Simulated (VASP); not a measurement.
# KCo2As2 (I4/mmm) in VASP: a series of runs

KCo2As2 is run at these levels: PBEsol; tasks: single point.

Program: VASP 6.6.1. These are calculated values, not measurements. Logs are shortened: lines on timing, memory, paths and dates and some standing lists are left out, and cuts for length are marked.

## Step 1: The cell of the first run

The structure is tetragonal, space group I4/mmm (No. 139). Conventional cell: a = 3.756 Å, b = 3.756 Å, c = 13.980 Å, α = 90.00°, β = 90.00°, γ = 90.00°. Within 4.5 Å of K (site symmetry 4/mmm) lie 8 As at 3.44 Å and 4 K at 3.76 Å and 8 Co at 3.97 Å. Within 3.0 Å of Co (site symmetry -4m2) lie 4 As at 2.29 Å and 4 Co at 2.66 Å. Within 3.0 Å of As (site symmetry 4mm) lie 4 Co at 2.29 Å.

## Step 2: Single point, PBEsol (19.72 Å³/atom)

INCAR reads:

```
SYSTEM = KCo2As2
  PREC = Accurate
  ENCUT = 520
  EDIFF = 1E-7
  ISMEAR = 0
  SIGMA = 0.1
  LREAL = .FALSE.
  LASPH = .TRUE.
  NELM = 100
  ALGO = Fast
  ISIF = 2
  LWAVE = .FALSE.
  LCHARG = .TRUE.
  GGA = PS
  LELF = .TRUE.
  LVHAR = .TRUE.
  NBANDS = 26
```

KPOINTS reads:

```
Automatic mesh
0
G
  14 14 14
  0 0 0
```

POSCAR reads:

```
KCo2As2
1.0
   -1.8781072789      1.8781072789      6.9898633090
    1.8781072789     -1.8781072789      6.9898633090
    1.8781072789      1.8781072789     -6.9898633090
K Co As
1 2 2
Direct
    0.0000000000      0.0000000000      0.0000000000
    0.7500000000      0.2500000000      0.5000000000
    0.2500000000      0.7500000000      0.5000000000
    0.3440785596      0.3440785596      0.0000000000
    0.6559214404      0.6559214404      0.0000000000
```

Potentials or basis: VASP PAW PBE potentials, release 64 (K_sv, Co, As).

On the command line:

```console
cat potpaw_PBE.64/K_sv/POTCAR potpaw_PBE.64/Co/POTCAR potpaw_PBE.64/As/POTCAR > POTCAR
mpirun -np 1 vasp_std > vasp.out
```

OUTCAR:

```text
SYSTEM = KCo2As2
   PREC = Accurate
   ENCUT = 520
   EDIFF = 1E-7
   ISMEAR = 0
   LREAL = .FALSE.
   LASPH = .TRUE.
   NELM = 100
   ISIF = 2
   GGA = PS

 ion  position               nearest neighbor table
   1  0.000  0.000  0.000-
   2  0.750  0.250  0.500-   5 2.29   4 2.29   4 2.29   5 2.29   3 2.66   3 2.66   3 2.66   3 2.66

   3  0.250  0.750  0.500-   5 2.29   4 2.29   4 2.29   5 2.29   2 2.66   2 2.66   2 2.66   2 2.66

   4  0.344  0.344  0.000-   2 2.29   3 2.29   3 2.29   2 2.29
   5  0.656  0.656  0.000-   2 2.29   3 2.29   3 2.29   2 2.29

  LATTYP: Found a body centered tetragonal cell.
 ALAT       =     3.7562145578
 C/A-ratio  =     3.7217593412

  Lattice vectors:

 A1 = (  -1.8781072789,   1.8781072789,   6.9898633090)
 A2 = (   1.8781072789,  -1.8781072789,   6.9898633090)
 A3 = (   1.8781072789,   1.8781072789,  -6.9898633090)

Analysis of symmetry for initial positions (statically):
=====================================================================
 Subroutine PRICEL returns:
 Original cell was already a primitive cell.

 Routine SETGRP: Setting up the symmetry group for a
 body centered tetragonal supercell.

 Subroutine GETGRP returns: Found 16 space group operations
 (whereof 16 operations were pure point group operations)
 out of a pool of 16 trial point group operations.

The static configuration has the point symmetry D_4h.

Analysis of symmetry for dynamics (positions and initial velocities):
=====================================================================
 Subroutine PRICEL returns:
 Original cell was already a primitive cell.

 Routine SETGRP: Setting up the symmetry group for a
 body centered tetragonal supercell.

 Subroutine GETGRP returns: Found 16 space group operations
 (whereof 16 operations were pure point group operations)
 out of a pool of 16 trial point group operations.

The dynamic configuration has the point symmetry D_4h.

 Subroutine INISYM returns: Found 16 space group operations
 (whereof 16 operations are pure point group operations),
 and found     1 'primitive' translations

----------------------------------------------------------------------------------------

                                     Primitive cell

  volume of cell :      98.6210

  direct lattice vectors                    reciprocal lattice vectors
    -1.878107279  1.878107279  6.989863309     0.000000000  0.266225474  0.071532157
     1.878107279 -1.878107279  6.989863309     0.266225474  0.000000000  0.071532157
     1.878107279  1.878107279 -6.989863309     0.266225474  0.266225474  0.000000000

  length of vectors
     7.477483733  7.477483733  7.477483733     0.275668011  0.275668011  0.376499676

  position of ions in fractional coordinates (direct lattice)
     0.000000000  0.000000000  0.000000000
     0.750000000  0.250000000  0.500000000
     0.250000000  0.750000000  0.500000000
     0.344078560  0.344078560  0.000000000
     0.655921440  0.655921440  0.000000000

  ion indices of the primitive-cell ions
   primitive index   ion index
                 1           1
                 2           2
                 3           3
                 4           4
                 5           5

----------------------------------------------------------------------------------------

 KPOINTS: Automatic mesh

Automatic generation of k-mesh.
 Grid dimensions read from file:
 generate k-points for:   14   14   14

 Generating k-lattice:

  Cartesian coordinates                     Fractional coordinates (reciprocal lattice)
     0.000000000  0.019016105  0.005109440     0.071428571  0.000000000  0.000000000
     0.019016105  0.000000000  0.005109440     0.000000000  0.071428571  0.000000000
     0.019016105  0.019016105  0.000000000     0.000000000  0.000000000  0.071428571

  Length of vectors
     0.019690572  0.019690572  0.026892834

  Shift w.r.t. Gamma in fractional coordinates (k-lattice)
     0.000000000  0.000000000  0.000000000

 Subroutine IBZKPT returns following result:
 ===========================================

 Found    244 irreducible k-points:

 Following reciprocal coordinates:
            Coordinates               Weight
  0.000000  0.000000  0.000000      1.000000
  0.071429  0.000000 -0.000000      8.000000
  0.142857  0.000000 -0.000000      8.000000
  0.214286  0.000000 -0.000000      8.000000
  0.285714  0.000000 -0.000000      8.000000
  0.357143  0.000000 -0.000000      8.000000
[... 16 lines left out ...]
  0.214286  0.142857 -0.000000     16.000000
  0.285714  0.142857 -0.000000     16.000000
 [... further k-points ...]
   k-points           NKPTS =    244   k-points in BZ     NKDIM =    244   number of bands    NBANDS=     26
   number of dos      NEDOS =    301   number of ions     NIONS =      5
   total plane-waves  NPLWV = 175616
   dimension x,y,z NGX =    56 NGY =   56 NGZ =   56
   dimension x,y,z NGXF=   112 NGYF=  112 NGZF=  112
   ions per type =               1   2   2
   NGX,Y,Z   is equivalent  to a cutoff of  12.45, 12.45, 12.45 a.u.
   NGXF,Y,Z  is equivalent  to a cutoff of  24.90, 24.90, 24.90 a.u.
 SYSTEM =  KCo2As2
   PREC   = accura    normal or accurate (medium, high low for compatibility)
   ISTART =      0    job   : 0-new  1-cont  2-samecut
   ICHARG =      2    charge: 1-file 2-atom 10-const
   ISPIN  =      1    spin polarized calculation?
   LNONCOLLINEAR =      F non collinear calculations
   LSORBIT =      F    spin-orbit coupling
   LASPH  =      T    aspherical Exc in radial PAW
   ENCUT  =  520.0 eV  38.22 Ry    6.18 a.u.  13.90 13.90 13.90*2*pi/ulx,y,z
   NELM   =    100;   NELMIN=  2; NELMDL= -5     # of ELM steps
   EDIFF  = 0.1E-06   stopping-criterion for ELM
   LREAL  =      F    real-space projection
   EDIFFG = 0.1E-05   stopping-criterion for IOM
   NSW    =      0    number of steps for IOM
   IBRION =     -1    ionic relax: 0-MD 1-quasi-New 2-CG
   NFREE  =      0    steps in history (QN), initial steepest desc. (CG)
   ISIF   =      2    stress and relaxation
   ISYM   =      2    0-nonsym 1-usesym 2-fastsym
   POTIM  = 0.5000    time-step for ionic-motion
   TEBEG  =    0.0;   TEEND  =   0.0 temperature during run
   PSTRESS=    0.0 pullay stress
   NELECT =      37.0000    total number of electrons
   NUPDOWN=      -1.0000    fix difference up-down
   EMIN   =  10.00;   EMAX   =-10.00  energy-range for DOS
   EFERMI =   0.00;   METHOD = LEGACY
   ISMEAR =     0;   SIGMA  =   0.10  broadening in eV -4-tet -1-fermi 0-gaus
   EFERMI_NEDOS =   21; number of points for ismear=-14 and -15
   IALGO  =     68    algorithm
   IMIX   =      4    mixing-type and parameters
     AMIX     =   0.40;   BMIX     =  1.00
     AMIX_MAG =   1.60;   BMIX_MAG =  1.00
  volume/ion in A,a.u.               =      19.72       133.11
  Fermi-wavevector in a.u.,A,eV,Ry     =   1.180734  2.231265 18.968344  1.394134
  Thomas-Fermi vector in A             =   2.317021
   LORBIT       =      0    0 simple, 1 ext, 2 COOP (PROOUT), +10 PAW based schemes
   GGA     = PS    functional components
   LHFCALC =     F    Hartree Fock is set to
   AEXX    =    0.0000 exact exchange contribution
   IVDW    =     0    specifies the selected vdW correction
   LEPSILON=     F    determine dielectric tensor
   LRPA    =     F    only Hartree local field effects (RPA)
 non-spin polarized calculation
 RMM-DIIS sequential band-by-band and
 Gauss-broadening in eV      SIGMA  =   0.10
  energy-cutoff  :      520.00
  volume of cell :       98.62
 maximum number of plane-waves:      2676
   NGX = 27   NGY = 27   NGZ = 27

 number of electron      36.9999995 magnetization

 Free energy of the ion-electron system (eV)
  ---------------------------------------------------
  ext. energy  EPLUGINS =         0.00000000
  ---------------------------------------------------
  free energy    TOTEN  =       -28.85979933 eV

  energy without entropy =      -28.84956605  energy(sigma->0) =      -28.85468269

 E-fermi :   4.8506     XC(G=0): -10.0437

 val. band max:        4.8496526330   @ k =  -0.3571  -0.3571   0.2857
 cond. band min:       4.8518837788   @ k =  -0.4286  -0.4286   0.3571
 fundamental gap:      0.0022311458
 Fermi energy:         4.8506428558

 k-point     1 :       0.0000    0.0000    0.0000
  band No.  band energies     occupation
      1     -26.1304      2.00000
      2      -9.7480      2.00000
      3      -9.5982      2.00000
      4      -9.5982      2.00000
      5      -7.9210      2.00000
      6      -6.2500      2.00000
[... 18 lines left out ...]
     25       9.3658      0.00000
     26       9.4963      0.00000

 k-point     2 :       0.0714    0.0000   -0.0000
  band No.  band energies     occupation
      1     -26.1291      2.00000
      2      -9.7434      2.00000
      3      -9.6186      2.00000
      4      -9.5966      2.00000
      5      -7.8767      2.00000
      6      -6.2485      2.00000
[... 18 lines left out ...]
     25       9.4325      0.00000
     26       9.6797      0.00000

 k-point     3 :       0.1429    0.0000   -0.0000
  band No.  band energies     occupation
      1     -26.1256      2.00000
      2      -9.7303      2.00000
      3      -9.6742      2.00000
      4      -9.5921      2.00000
      5      -7.7494      2.00000
      6      -6.2453      2.00000
[... 18 lines left out ...]
     25       9.6944      0.00000
     26       9.9114      0.00000

 k-point     4 :       0.2143    0.0000   -0.0000
  band No.  band energies     occupation
      1     -26.1206      2.00000
      2      -9.7514      2.00000
      3      -9.7099      2.00000
      4      -9.5856      2.00000
      5      -7.5543      2.00000
      6      -6.2462      2.00000
[... 18 lines left out ...]
     25       9.8129      0.00000
     26      10.3497      0.00000
[... 496 lines left out ...]
      1     -26.1209      2.00000
      2      -9.7164      2.00000
      3      -9.6778      2.00000
      4      -9.6503      2.00000
      5      -7.5798      2.00000
      6      -6.2385      2.00000
[... 18 lines left out ...]
     25       9.9874      0.00000
     26      10.6584      0.00000

 k-point    23 :       0.2143    0.1429   -0.0000
  band No.  band energies     occupation
      1     -26.1159      2.00000
      2      -9.7416      2.00000
      3      -9.6971      2.00000
      4      -9.6510      2.00000
      5      -7.3969      2.00000
      6      -6.2251      2.00000
[... 18 lines left out ...]
     25      10.2223      0.00000
     26      10.6552      0.00000

 k-point    24 :       0.2857    0.1429   -0.0000
  band No.  band energies     occupation
      1     -26.1103      2.00000
      2      -9.8183      2.00000
      3      -9.6757      2.00000
      4      -9.6419      2.00000
      5      -7.1718      2.00000
      6      -6.2207      2.00000
[... 18 lines left out ...]
     25      10.2985      0.00000
     26      10.4818      0.00000

 [... further k-points ...]

------------------------ aborting loop because EDIFF is reached ----------------------------------------

  FORCE on cell =-STRESS in cart. coord.  units (eV):
  Direction    XX          YY          ZZ          XY          YZ          ZX
  --------------------------------------------------------------------------------------
  -------------------------------------------------------------------------------------
  Total       -1.3750438     -1.3750438     -1.3852815      0.0000000      0.0000000      0.0000000
  in kB      -22.3386865    -22.3386865    -22.5050077      0.0000000      0.0000000      0.0000000
  external PRESSURE =     -22.3941269 kB  Pullay stress =       0.0000000 kB

 VOLUME and BASIS-vectors are now :
 -----------------------------------------------------------------------------
  energy-cutoff  :      520.00
  volume of cell :       98.62
      direct lattice vectors                 reciprocal lattice vectors
    -1.878107279  1.878107279  6.989863309     0.000000000  0.266225474  0.071532157
     1.878107279 -1.878107279  6.989863309     0.266225474  0.000000000  0.071532157
     1.878107279  1.878107279 -6.989863309     0.266225474  0.266225474  0.000000000

 POSITION                                       TOTAL-FORCE (eV/Angst)
 -----------------------------------------------------------------------------------
      0.00000      0.00000      0.00000         0.000000      0.000000      0.000000
      0.00000      1.87811      3.49493         0.000000      0.000000      0.000000
      1.87811      0.00000      3.49493         0.000000      0.000000      0.000000
      0.00000      0.00000      4.81012         0.000000      0.000000      0.021523
      0.00000      0.00000      9.16960        -0.000000     -0.000000     -0.021523
 -----------------------------------------------------------------------------------
    total drift:                               -0.000000     -0.000000      0.000000

  FREE ENERGIE OF THE ION-ELECTRON SYSTEM (eV)
  ---------------------------------------------------
  free  energy   TOTEN  =       -28.8597993255 eV

  energy  without entropy=      -28.8495660489  energy(sigma->0) =      -28.85468269
```

It took 38 min on 1 thread of AMD EPYC 9R45 (Zen 5), shared host; peak memory 0.87 GiB.

What came out:

- Free energy: -28.8598 eV
- Pressure: -2.2 GPa
- Largest force: 0.022 eV/Å
- Band gap on the k mesh: zero (an odd number of electrons rules out a gap without spin polarisation)

Forces in eV/Å, atoms in the order of the input:
```
K    0.000  0.000  0.000
Co   0.000  0.000  0.000
Co   0.000  0.000  0.000
As   0.000  0.000  0.022
As   0.000  0.000 -0.022
```

Caveat: the PAW data sets were made with another functional, which shifts forces and pressure a little; the run has no spin polarisation. Spin polarisation is off, so any magnetic state and its effect on volume and gap are missing.

## Step 3: Single point, PBEsol (20.47 Å³/atom)

This run uses another cell than the first one, of 20.47 Å³/atom.

INCAR reads:

```
  PREC = Accurate
  ENCUT = 520
  EDIFF = 1E-6
  ISMEAR = 0
  SIGMA = 0.1
  LREAL = False
  LASPH = True
  NELM = 60
  ALGO = Fast
  ISIF = 2
  LWAVE = False
  LCHARG = False
  GGA = PS
  NBANDS = 26
```

KPOINTS reads:

```
Automatic mesh
0
Gamma
  14 14 14
```

POSCAR reads:

```
KCo2As2
1.0
   -1.8910041905      1.8910041905      7.1550275794
    1.8910041905     -1.8910041905      7.1550275794
    1.8910041905      1.8910041905     -7.1550275794
K Co As
1 2 2
Direct
    0.0000000000      0.0000000000      0.0000000000
    0.7500000000      0.2500000000      0.5000000000
    0.2500000000      0.7500000000      0.5000000000
    0.3413894230      0.3413894230      0.0000000000
    0.6586105770      0.6586105770      0.0000000000
```

Potentials or basis: VASP PAW PBE potentials, release 64 (K_sv, Co, As).

On the command line:

```console
cat potpaw_PBE.64/K_sv/POTCAR potpaw_PBE.64/Co/POTCAR potpaw_PBE.64/As/POTCAR > POTCAR
mpirun -np 1 vasp_std > vasp.out
```

Run time: 40 min. Hardware: 1 thread of AMD EPYC 9R45 (Zen 5), shared host; peak memory 0.91 GiB.

The run converged. Its results:

| Property | Result |
| --- | --- |
| Free energy | -28.7918 eV |
| Pressure | -3.4 GPa |
| Largest force | 0.027 eV/Å |
| Band gap on the k mesh | zero (an odd number of electrons rules out a gap without spin polarisation) |

Forces in eV/Å, atoms in the order of the input:
```
K    0.000  0.000  0.000
Co   0.000  0.000  0.000
Co   0.000  0.000  0.000
As   0.000  0.000  0.027
As   0.000  0.000 -0.027
```

Levels at points of the mesh, in eV from the Fermi level:
```csv
k point,band 16,band 17,band 18,band 19,band 20,band 21
"(0.00, 0.00, 0.00)",-0.89,-0.40,-0.40,-0.28,1.62,2.54
"(0.50, 0.00, 0.00)",-1.73,-1.44,-1.37,0.63,0.67,1.74
"(0.50, 0.50, 0.00)",-2.00,-1.17,-1.11,-1.11,-1.11,0.13
"(0.50, 0.50, 0.50)",-0.64,-0.41,-0.37,-0.37,-0.28,2.54
```

Caveat: the cell stands under tension; the PAW data sets were made with another functional, which shifts forces and pressure a little; the run has no spin polarisation.

[end of part 1 of 2]
